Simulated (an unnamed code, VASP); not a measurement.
## Si18AsN23 (a cell with a defect): VASP beside the unnamed code

```
Si N As
1.0
     7.60440    0.00000    0.00000
    -3.80220    6.58560    0.00000
     0.00000    0.00000    8.71890
Si N As
18 23 1
Direct
  0.76848 0.17456 0.08333
  0.76848 0.17456 0.41667
  0.76848 0.17456 0.75000
  0.59392 0.76848 0.25000
  0.59392 0.76848 0.58333
  0.59392 0.76848 0.91667
  0.82544 0.59392 0.08333
  0.82544 0.59392 0.41667
  0.82544 0.59392 0.75000
  0.23152 0.82544 0.25000
  0.23152 0.82544 0.58333
  0.23152 0.82544 0.91667
  0.40608 0.23152 0.08333
  0.40608 0.23152 0.41667
  0.40608 0.23152 0.75000
  0.17456 0.40608 0.25000
  0.17456 0.40608 0.58333
  0.17456 0.40608 0.91667
  0.03050 0.33024 0.08333
  0.03050 0.33024 0.41667
  0.03050 0.33024 0.75000
  0.70026 0.03050 0.25000
  0.70026 0.03050 0.58333
  0.70026 0.03050 0.91667
  0.66976 0.70026 0.08333
  0.66976 0.70026 0.41667
  0.66976 0.70026 0.75000
  0.96950 0.66976 0.25000
  0.96950 0.66976 0.58333
  0.96950 0.66976 0.91667
  0.29974 0.96950 0.08333
  0.29974 0.96950 0.41667
  0.29974 0.96950 0.75000
  0.33024 0.29974 0.25000
  0.33024 0.29974 0.58333
  0.33024 0.29974 0.91667
  0.66667 0.33333 0.41667
  0.66667 0.33333 0.75000
  0.33333 0.66667 0.25000
  0.33333 0.66667 0.58333
  0.33333 0.66667 0.91667
  0.66667 0.33333 0.08333
```

Alike in both runs: task electric field gradients; functional PBE; k mesh 3 × 3 × 2; occupations fermi-dirac, width 0.01 eV; no spin polarisation.

```csv
,VASP,unnamed code
version,VASP 6.6.1,unnamed code
potentials or method,"VASP PAW PBE potentials, release 64 (Si, N, As)","plane-wave PAW, scalar-relativistic"
plane-wave cutoff (eV),520,420
valence electrons in the cell,192,202
```

VASP gave:

* gap on the k mesh at the Fermi level (eV): 3.76
* pressure (GPa): 21.7
* largest component of the traceless stress (GPa): 14.20
* rms of the force components (eV/Å): 3.297
* Vzz of the field gradient on the site that differs most (V/Å²): 154.4

Task: Estimate the unnamed code's values.

Result: gap on the k mesh at the Fermi level (eV): 3.79; pressure (GPa): 21.8; largest component of the traceless stress (GPa): 14.09; rms of the force components (eV/Å): 3.285; Vzz of the field gradient on the site that differs most (V/Å²): 67.7.

The two sets of potentials don't hold the same shells in valence.

Caveats: so large a pressure means that the cell lies far from this level's equilibrium, or that cutoff or potentials fall short (VASP). Expect the measured gap to be larger: semilocal functionals such as PBE lack the derivative discontinuity.

How long it took:

|  | VASP | unnamed code |
| --- | --- | --- |
| wall time | not given | 80 s |
| run on | 1 core | 1 thread |
| processor | Intel Xeon 6975P-C (Granite Rapids) | Arm Neoverse V2 |
| launch command | `mpirun -np 1 vasp_std > vasp.out` | `dft run input.yaml --threads 1 --pin off --max-ram 3072MiB --backend cpu --events-out ev --progress --plain --runs-dir out` |

Each run was timed once on a host shared with other jobs, which can slow it. A run may also have computed things that aren't shown. The unnamed code was a development build. These times show the scale of the cost.
